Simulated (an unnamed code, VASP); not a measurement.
La3Zr in VASP and in the unnamed code

INCAR

```
ALGO = Normal ; EDIFF = 1E-7
ENCUT = 520 ; GGA = PE
ISIF = 2 ; ISMEAR = -1
LASPH = T ; LCHARG = F
LREAL = F ; LWAVE = F
NBANDS = 30 ; NELM = 100
PREC = Accurate ; SIGMA = 0.05
```

The input KPOINTS:

```
k-points
0
Gamma
  5 5 5
```

The input POSCAR:

```
La3Zr
1.0
    5.0726737400      0.0000000000      0.0000000000
    0.0000000000      5.0726737400      0.0000000000
    0.0000000000      0.0000000000      5.0726737400
La Zr
3 1
Direct
    0.4940520000      0.5073320000      0.0054100000
    0.5049290000     -0.0042220000      0.5065010000
    0.0086600000      0.4975170000      0.4993540000
    0.0030070000      0.0019600000     -0.0105510000
```

input.yaml

```yaml
crystal:
  lattice:
    - [5.07267374, 0.0, 0.0]
    - [0.0, 5.07267374, 0.0]
    - [0.0, 0.0, 5.07267374]
  atoms:
    - { symbol: La, position: [0.494052, 0.507332, 0.00541] }
    - { symbol: La, position: [0.504929, -0.004222, 0.506501] }
    - { symbol: La, position: [0.00866, 0.497517, 0.499354] }
    - { symbol: Zr, position: [0.003007, 0.00196, -0.010551] }
hamiltonian:
  xc: pbe
  pseudopotentials: { kind: paw }
kpoints:
  mp_grid: { grid: [5, 5, 5] }
scf:
  occupations: { method: fermi_dirac, width: 0.05 }
output:
  forces: true
  stress: true
  eigenvalues: true
```

Change from the starting cell: atoms moved at random, drawn with an rms of 0.05 Å.

Alike in both runs: task single point; functional PBE; k mesh 5 × 5 × 5; occupations fermi-dirac, width 0.05 eV; no spin polarisation.

|  | VASP | unnamed code |
| --- | --- | --- |
| version | VASP 6.6.1 | unnamed code |
| potentials or method | VASP PAW PBE potentials, release 64 (La, Zr_sv) | unnamed-code PAW |
| plane-wave cutoff (eV) | 520 | 420 |
| valence electrons in the cell | 45 | 45 |

VASP gave:

```
gap on the k mesh at the Fermi level (eV) : none
pressure (GPa)                            : -0.1
rms of the force components (eV/Å)        : 0.116
```

Problem. Estimate the unnamed code's values.

Solution. gap on the k mesh at the Fermi level (eV): none; pressure (GPa): -0.2; rms of the force components (eV/Å): 0.115.

Atom by atom the forces differ by 0.001 eV/Å (rms over components). A gap of «none» marks a metal or a gap that the smearing closes. The functional is the same, so the differences come from potentials, cutoffs and numerics.

The runs have no spin-orbit coupling, so splittings on La are missing.

Time and hardware:

- unnamed code: 12 s of wall time on 2 threads of an Arm Neoverse V1, started by `dft run input.yaml --threads 2 --pin off --max-ram 5120MiB --backend cpu --events-out ev --progress --plain --runs-dir out`.

Each run was timed once on a shared host, so it is rough. A time includes anything else that the run computed. The unnamed code was a development build. These times show the scale of the cost.
